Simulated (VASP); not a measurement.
# ThSb (Fm-3m) in VASP: notebook

Runs on ThSb. Level: r2SCAN. Tasks: relaxation of cell and atoms, single point.

All numbers are computed with VASP 6.6.1; they aren't measurements. Logs are shortened: lines on timing, memory, paths and dates and some standing lists are left out, and cuts for length are marked.

### Step 1. The cell of the first run

It takes space group Fm-3m (No. 225, cubic). The conventional cell has a = 6.318 Å, b = 6.318 Å, c = 6.318 Å, α = 90.00°, β = 90.00°, γ = 90.00°. Th (site symmetry m-3m) has 6 Sb at 3.16 Å within 4.2 Å. Sb (site symmetry m-3m) has 6 Th at 3.16 Å within 4.2 Å.

### Step 2. Relaxation of cell and atoms, r2SCAN

The input, POSCAR:

```
ThSb
1.0
    0.0000000000      3.1590000000      3.1590000000
    3.1590000000      0.0000000000      3.1590000000
    3.1590000000      3.1590000000      0.0000000000
Th Sb
1 1
Direct
    0.0000000000      0.0000000000      0.0000000000
    0.5000000000      0.5000000000      0.5000000000
```

The input, INCAR.step1:

```
SYSTEM = ThSb
ALGO = Normal
EDIFF = 1E-4
ENCUT = 600
GGA = PE
ISMEAR = -1
LASPH = .TRUE.
LCHARG = .FALSE.
LREAL = .FALSE.
LWAVE = .TRUE.
NELM = 100
PREC = Accurate
SIGMA = 0.05
```

The input, INCAR.step2:

```
SYSTEM = ThSb
ALGO = Normal
EDIFF = 1E-6
EDIFFG = -0.005
ENCUT = 600
IBRION = 2
ISIF = 3
ISMEAR = -1
ISTART = 1
LASPH = .TRUE.
LCHARG = .FALSE.
LMIXTAU = .TRUE.
LREAL = .FALSE.
LWAVE = .FALSE.
METAGGA = R2SCAN
NELM = 100
NSW = 100
PREC = Accurate
SIGMA = 0.05
```

The input, KPOINTS:

```
k-points
0
G
  9 9 9
  0 0 0
```

Potentials or basis: VASP PAW PBE potentials, release 64 (Th, Sb).

Command:

```bash
$ cat potpaw_PBE.64/Th/POTCAR potpaw_PBE.64/Sb/POTCAR > POTCAR
$ cp INCAR.step1 INCAR
$ mpirun -np 1 vasp_std > vasp.out
$ cp INCAR.step2 INCAR
$ mpirun -np 1 vasp_std > vasp.out
```

OUTCAR:

```text
SYSTEM = ThSb
   EDIFF = 1E-6
   EDIFFG = -0.005
   ENCUT = 600
   IBRION = 2
   ISIF = 3
   ISMEAR = -1
   ISTART = 1
   LASPH = .TRUE.
   LREAL = .FALSE.
   METAGGA = R2SCAN
   NELM = 100
   NSW = 100
   PREC = Accurate

 ion  position               nearest neighbor table
   1  0.000  0.000  0.000-   2 3.16   2 3.16   2 3.16   2 3.16   2 3.16   2 3.16
   2  0.500  0.500  0.500-   1 3.16   1 3.16   1 3.16   1 3.16   1 3.16   1 3.16

  LATTYP: Found a face centered cubic cell.
 ALAT       =     6.3180000000

  Lattice vectors:

 A1 = (   0.0000000000,   3.1590000000,   3.1590000000)
 A2 = (   3.1590000000,   0.0000000000,   3.1590000000)
 A3 = (   3.1590000000,   3.1590000000,   0.0000000000)

Analysis of symmetry for initial positions (statically):
=====================================================================
 Subroutine PRICEL returns:
 Original cell was already a primitive cell.

 Routine SETGRP: Setting up the symmetry group for a
 face centered cubic supercell.

 Subroutine GETGRP returns: Found 48 space group operations
 (whereof 48 operations were pure point group operations)
 out of a pool of 48 trial point group operations.

The static configuration has the point symmetry O_h .

Analysis of symmetry for dynamics (positions and initial velocities):
=====================================================================
 Subroutine PRICEL returns:
 Original cell was already a primitive cell.

 Routine SETGRP: Setting up the symmetry group for a
 face centered cubic supercell.

 Subroutine GETGRP returns: Found 48 space group operations
 (whereof 48 operations were pure point group operations)
 out of a pool of 48 trial point group operations.

The dynamic configuration has the point symmetry O_h .

 Subroutine INISYM returns: Found 48 space group operations
 (whereof 48 operations are pure point group operations),
 and found     1 'primitive' translations

----------------------------------------------------------------------------------------

                                     Primitive cell

  volume of cell :      63.0491

  direct lattice vectors                    reciprocal lattice vectors
     0.000000000  3.159000000  3.159000000    -0.158277936  0.158277936  0.158277936
     3.159000000  0.000000000  3.159000000     0.158277936 -0.158277936  0.158277936
     3.159000000  3.159000000  0.000000000     0.158277936  0.158277936 -0.158277936

  length of vectors
     4.467500644  4.467500644  4.467500644     0.274145427  0.274145427  0.274145427

  position of ions in fractional coordinates (direct lattice)
     0.000000000  0.000000000  0.000000000
     0.500000000  0.500000000  0.500000000

  ion indices of the primitive-cell ions
   primitive index   ion index
                 1           1
                 2           2

----------------------------------------------------------------------------------------

 KPOINTS: k-points

Automatic generation of k-mesh.
 Grid dimensions read from file:
 generate k-points for:    9    9    9

 Generating k-lattice:

  Cartesian coordinates                     Fractional coordinates (reciprocal lattice)
    -0.017586437  0.017586437  0.017586437     0.111111111  0.000000000  0.000000000
     0.017586437 -0.017586437  0.017586437     0.000000000  0.111111111  0.000000000
     0.017586437  0.017586437 -0.017586437     0.000000000  0.000000000  0.111111111

  Length of vectors
     0.030460603  0.030460603  0.030460603

  Shift w.r.t. Gamma in fractional coordinates (k-lattice)
     0.000000000  0.000000000  0.000000000

 Subroutine IBZKPT returns following result:
 ===========================================

 Found     35 irreducible k-points:

 Following reciprocal coordinates:
            Coordinates               Weight
  0.000000  0.000000  0.000000      1.000000
  0.111111  0.000000  0.000000      8.000000
  0.222222  0.000000  0.000000      8.000000
  0.333333  0.000000  0.000000      8.000000
  0.444444  0.000000  0.000000      8.000000
  0.111111  0.111111  0.000000      6.000000
[... 16 lines left out ...]
 -0.333333  0.333333  0.000000     12.000000
  0.444444  0.444444  0.000000      6.000000
 [... further k-points ...]
   k-points           NKPTS =     35   k-points in BZ     NKDIM =     35   number of bands    NBANDS=     12
   number of dos      NEDOS =    301   number of ions     NIONS =      2
   total plane-waves  NPLWV =  46656
   dimension x,y,z NGX =    36 NGY =   36 NGZ =   36
   dimension x,y,z NGXF=    72 NGYF=   72 NGZF=   72
   ions per type =               1   1
   NGX,Y,Z   is equivalent  to a cutoff of  13.40, 13.40, 13.40 a.u.
   NGXF,Y,Z  is equivalent  to a cutoff of  26.79, 26.79, 26.79 a.u.
 SYSTEM =  ThSb
   PREC   = accura    normal or accurate (medium, high low for compatibility)
   ISTART =      1    job   : 0-new  1-cont  2-samecut
   ICHARG =      0    charge: 1-file 2-atom 10-const
   ISPIN  =      1    spin polarized calculation?
   LNONCOLLINEAR =      F non collinear calculations
   LSORBIT =      F    spin-orbit coupling
   LASPH  =      T    aspherical Exc in radial PAW
   ENCUT  =  600.0 eV  44.10 Ry    6.64 a.u.   8.92  8.92  8.92*2*pi/ulx,y,z
   NELM   =    100;   NELMIN=  2; NELMDL=  0     # of ELM steps
   EDIFF  = 0.1E-05   stopping-criterion for ELM
   LREAL  =      F    real-space projection
   EDIFFG = -.5E-02   stopping-criterion for IOM
   NSW    =    100    number of steps for IOM
   IBRION =      2    ionic relax: 0-MD 1-quasi-New 2-CG
   NFREE  =      1    steps in history (QN), initial steepest desc. (CG)
   ISIF   =      3    stress and relaxation
   ISYM   =      2    0-nonsym 1-usesym 2-fastsym
   POTIM  = 0.5000    time-step for ionic-motion
   TEBEG  =    0.0;   TEEND  =   0.0 temperature during run
   PSTRESS=    0.0 pullay stress
   NELECT =      17.0000    total number of electrons
   NUPDOWN=      -1.0000    fix difference up-down
   EMIN   =  10.00;   EMAX   =-10.00  energy-range for DOS
   EFERMI =   0.00;   METHOD = LEGACY
   ISMEAR =    -1;   SIGMA  =   0.05  broadening in eV -4-tet -1-fermi 0-gaus
   EFERMI_NEDOS =   21; number of points for ismear=-14 and -15
   IALGO  =     38    algorithm
   IMIX   =      4    mixing-type and parameters
     AMIX     =   0.40;   BMIX     =  1.00
     AMIX_MAG =   1.60;   BMIX_MAG =  1.00
  volume/ion in A,a.u.               =      31.52       212.74
  Fermi-wavevector in a.u.,A,eV,Ry     =   1.057625  1.998621 15.219064  1.118570
  Thomas-Fermi vector in A             =   2.192904
   LORBIT       =      0    0 simple, 1 ext, 2 COOP (PROOUT), +10 PAW based schemes
   METAGGA = R2SCAN    functional components
   LHFCALC =     F    Hartree Fock is set to
   AEXX    =    0.0000 exact exchange contribution
   IVDW    =     0    specifies the selected vdW correction
   LEPSILON=     F    determine dielectric tensor
   LRPA    =     F    only Hartree local field effects (RPA)
 conjugate gradient relaxation of ions
 non-spin polarized calculation
  energy-cutoff  :      600.00
  volume of cell :       63.05
 maximum number of plane-waves:      2128
   NGX = 17   NGY = 17   NGZ = 17

--------------------------------------- Ionic step        1  -------------------------------------------

 number of electron      17.0000000 magnetization

 Free energy of the ion-electron system (eV)
  ---------------------------------------------------
  ext. energy  EPLUGINS =         0.00000000
  ---------------------------------------------------
  free energy    TOTEN  =      -101.35235083 eV

  energy without entropy =     -101.34252317  energy(sigma->0) =     -101.34743700

------------------------ aborting loop because EDIFF is reached ----------------------------------------

  FORCE on cell =-STRESS in cart. coord.  units (eV):
  Direction    XX          YY          ZZ          XY          YZ          ZX
  --------------------------------------------------------------------------------------
  -------------------------------------------------------------------------------------
  Total        0.9674618      0.9674618      0.9674618      0.0000000      0.0000000      0.0000000
  in kB       24.5847351     24.5847351     24.5847351      0.0000000      0.0000000      0.0000000
  external PRESSURE =      24.5847351 kB  Pullay stress =       0.0000000 kB
[... 57 lines left out ...]
  energy  without entropy=     -101.3267213919  energy(sigma->0) =     -101.33198263

--------------------------------------- Ionic step        3  -------------------------------------------

 number of electron      16.9999999 magnetization

 Free energy of the ion-electron system (eV)
  ---------------------------------------------------
  ext. energy  EPLUGINS =         0.00000000
  ---------------------------------------------------
  free energy    TOTEN  =      -101.36554279 eV

  energy without entropy =     -101.35546528  energy(sigma->0) =     -101.36050404

 E-fermi :   7.5666     XC(G=0): -10.6058

 val. band max:        7.5626151664   @ k =   0.1111   0.0000   0.0000
 cond. band min:       7.6079620389   @ k =  -0.1111   0.1111   0.0000
 fundamental gap:      0.0453468725
 Fermi energy:         7.5665960727

 k-point     1 :       0.0000    0.0000    0.0000
  band No.  band energies     occupation
      1     -34.1293      2.00000
      2     -11.4477      2.00000
      3     -11.4477      2.00000
      4     -11.4477      2.00000
      5      -3.4063      2.00000
      6       6.1311      2.00000
      7       6.1311      2.00000
      8       6.1311      2.00000
      9       7.5600      1.06545
     10       7.5600      1.06545
     11       7.5600      1.06545
     12       8.3583      0.00000
[... 331 lines left out ...]
 k-point    24 :       0.4444    0.4444    0.0000
  band No.  band energies     occupation
      1     -34.1116      2.00000
      2     -11.7754      2.00000
      3     -11.5791      2.00000
      4     -11.5791      2.00000
      5      -2.6064      2.00000
      6       4.6305      2.00000
      7       5.8215      2.00000
      8       5.8215      2.00000
      9       5.8299      2.00000
     10       8.9942      0.00000
     11       9.0598      0.00000
     12       9.1904      0.00000

 [... further k-points ...]

------------------------ aborting loop because EDIFF is reached ----------------------------------------

  FORCE on cell =-STRESS in cart. coord.  units (eV):
  Direction    XX          YY          ZZ          XY          YZ          ZX
  --------------------------------------------------------------------------------------
  -------------------------------------------------------------------------------------
  Total       -0.0073385     -0.0073385     -0.0073385      0.0000000      0.0000000      0.0000000
  in kB       -0.1813504     -0.1813504     -0.1813504      0.0000000      0.0000000      0.0000000
  external PRESSURE =      -0.1813504 kB  Pullay stress =       0.0000000 kB
[... 17 lines left out ...]
  FREE ENERGIE OF THE ION-ELECTRON SYSTEM (eV)
  ---------------------------------------------------
  free  energy   TOTEN  =      -101.3655427923 eV

  energy  without entropy=     -101.3554652786  energy(sigma->0) =     -101.36050404

 reached required accuracy - stopping structural energy minimisation
```

It took 5.5 min on 1 thread of Intel Xeon Platinum 8259CL at 2.50GHz (Skylake/Cascade Lake), shared host; peak memory 0.28 GiB.

Results:

| Property | Result |
| --- | --- |
| Free energy | -101.3655 eV |
| Relaxed volume | 32.42 Å³/atom |
| Relaxed cell | a = 4.509 Å, b = 4.509 Å, c = 4.509 Å, α = 60.00°, β = 60.00°, γ = 60.00° |
| Space group after relaxing (to 0.1 Å) | Fm-3m (No. 225) |
| Energy gained by relaxing | 6.6 meV/atom |
| Ionic steps | 3 |
| Pressure after relaxing | 0.0 GPa |
| Band gap on the k mesh | zero (an odd number of electrons rules out a gap without spin polarisation) |

Step by step:
| step | energy change (eV) | largest force (eV/Å) | pressure (GPa) | volume (Å³) |
| --- | --- | --- | --- | --- |
| 1 | 0.0000 | 0.0000 | 2.46 | 63.05 |
| 2 | 0.0151 | 0.0000 | -3.17 | 67.57 |
| 3 | -0.0132 | 0.0000 | -0.02 | 64.83 |

Final structure:
```yaml
crystal:
  lattice:
    - [0.00000, 3.18853, 3.18853]
    - [3.18853, 0.00000, 3.18853]
    - [3.18853, 3.18853, 0.00000]
  atoms:
    - { symbol: Th, position: [0.00000, 0.00000, 0.00000] }
    - { symbol: Sb, position: [0.50000, 0.50000, 0.50000] }
```

Levels at points of the mesh, in eV from the Fermi level:
| k point | band 5 | band 6 | band 7 | band 8 | band 9 | band 10 | band 11 | band 12 |
| --- | --- | --- | --- | --- | --- | --- | --- | --- |
| (0.00, 0.00, 0.00) | -10.97 | -1.44 | -1.44 | -1.44 | -0.01 | -0.01 | -0.01 | 0.79 |

Caveat: the PAW data sets were made with another functional, which shifts forces and pressure a little; spin-orbit coupling is left out, which moves the levels of the heavy elements; an odd number of electrons without spin polarisation forces a metal; a magnetic or distorted state may lie lower. Zero-point motion and thermal expansion aren't in these numbers.

### Step 3. Single point, r2SCAN

This run uses another cell than the first one, of 32.41 Å³/atom.

The input, POSCAR:

```
ThSb
1.0
    0.0000000000      3.1882647278      3.1882647278
    3.1882647278      0.0000000000      3.1882647278
    3.1882647278      3.1882647278      0.0000000000
Th Sb
1 1
Direct
    0.0000000000      0.0000000000      0.0000000000
    0.5000000000      0.5000000000      0.5000000000
```

The input, INCAR.step1:

```
SYSTEM = ThSb
PREC = Accurate
ENCUT = 520
ISMEAR = -1
SIGMA = 0.05
LREAL = .False.
LASPH = .True.
NELM = 100
NBANDS = 16
GGA = PE
ALGO = Normal
EDIFF = 1E-4
LWAVE = .True.
LCHARG = .False.
```

The input, INCAR.step2:

```
SYSTEM = ThSb
PREC = Accurate
ENCUT = 520
EDIFF = 1E-7
ISMEAR = -1
SIGMA = 0.05
LREAL = .False.
LASPH = .True.
NELM = 100
ALGO = Normal
ISIF = 2
LWAVE = .False.
LCHARG = .True.
METAGGA = R2SCAN
LMIXTAU = .True.
LELF = .True.
LVHAR = .True.
NBANDS = 16
ISTART = 1
```

The input, KPOINTS:

```
Automatic mesh
0
Gamma
  9 9 9
  0 0 0
```

Potentials or basis: VASP PAW PBE potentials, release 64 (Th, Sb).

Command:

```bash
$ cat potpaw_PBE.64/Th/POTCAR potpaw_PBE.64/Sb/POTCAR > POTCAR
$ cp INCAR.step1 INCAR
$ mpirun -np 1 vasp_std > vasp.out
$ cp INCAR.step2 INCAR
$ mpirun -np 1 vasp_std > vasp.out
```

It took 3.2 min on 1 thread of Intel Xeon Platinum 8259CL at 2.50GHz (Skylake/Cascade Lake), shared host; peak memory 0.25 GiB.

Results (log left out):

```yaml
Free_energy: -101.3643 eV
Pressure: 0.0 GPa
Band_gap_on_the_k_mesh: zero (an odd number of electrons rules out a gap without spin polarisation)
```

Levels at points of the mesh, in eV from the Fermi level:
```csv
k point,band 5,band 6,band 7,band 8,band 9,band 10,band 11,band 12,band 13,band 14
"(0.00, 0.00, 0.00)",-10.97,-1.44,-1.44,-1.44,-0.01,-0.01,-0.01,0.79,0.79,1.02
```

Caveat: the PAW data sets were made with another functional, which shifts forces and pressure a little; spin-orbit coupling is left out, which moves the levels of the heavy elements; an odd number of electrons without spin polarisation forces a metal; a magnetic or distorted state may lie lower.

### Step 4. Single point, r2SCAN

This run uses another cell than the first one, of 32.41 Å³/atom.

The input, POSCAR:

```
ThSb
1.0
    0.0000000000      3.1882647258      3.1882647258
    3.1882647258      0.0000000000      3.1882647258
    3.1882647258      3.1882647258      0.0000000000
Th Sb
1 1
Direct
    0.0000000000      0.0000000000      0.0000000000
    0.5000000000      0.5000000000      0.5000000000
```

The input, INCAR.step1:

```
SYSTEM = ThSb
PREC = Accurate
ENCUT = 520
ISMEAR = -1
SIGMA = 0.05
LREAL = .FALSE.
LASPH = .TRUE.
NELM = 100
NBANDS = 16
GGA = PE
ALGO = Normal
EDIFF = 1E-4
LWAVE = .TRUE.
LCHARG = .FALSE.
```

The input, INCAR.step2:

```
SYSTEM = ThSb
PREC = Accurate
ENCUT = 520
EDIFF = 1E-7
ISMEAR = -1
SIGMA = 0.05
LREAL = .FALSE.
LASPH = .TRUE.
NELM = 100
ALGO = Normal
ISIF = 2
LWAVE = .FALSE.
LCHARG = .FALSE.
METAGGA = R2SCAN
LMIXTAU = .TRUE.
NBANDS = 16
ISTART = 1
```

The input, KPOINTS:

```
Automatic mesh
0
G
  9 9 9
  0 0 0
```

Command:

```bash
$ cat potpaw_PBE.64/Th/POTCAR potpaw_PBE.64/Sb/POTCAR > POTCAR
$ cp INCAR.step1 INCAR
$ mpirun -np 1 vasp_std > vasp.out
$ cp INCAR.step2 INCAR
$ mpirun -np 1 vasp_std > vasp.out
```

It took 2.9 min on 1 thread of Intel Xeon Platinum 8259CL at 2.50GHz (Skylake/Cascade Lake), shared host; peak memory 0.25 GiB.

Results (log left out):

| Quantity | Value |
| --- | --- |
| Free energy | -101.3643 eV |
| Pressure | 0.0 GPa |
| Band gap on the k mesh | zero (an odd number of electrons rules out a gap without spin polarisation) |

Levels at points of the mesh, in eV from the Fermi level:
| k point | band 6 | band 7 | band 8 | band 9 | band 10 | band 11 | band 12 | band 13 |
| --- | --- | --- | --- | --- | --- | --- | --- | --- |
| (0.00, 0.00, 0.00) | -1.44 | -1.44 | -1.44 | -0.01 | -0.01 | -0.01 | 0.79 | 0.79 |

Caveat: the PAW data sets were made with another functional, which shifts forces and pressure a little; spin-orbit coupling is left out, which moves the levels of the heavy elements; an odd number of electrons without spin polarisation forces a metal; a magnetic or distorted state may lie lower.

The gap in the log of VASP goes by the Fermi energy; the results here count the filled bands.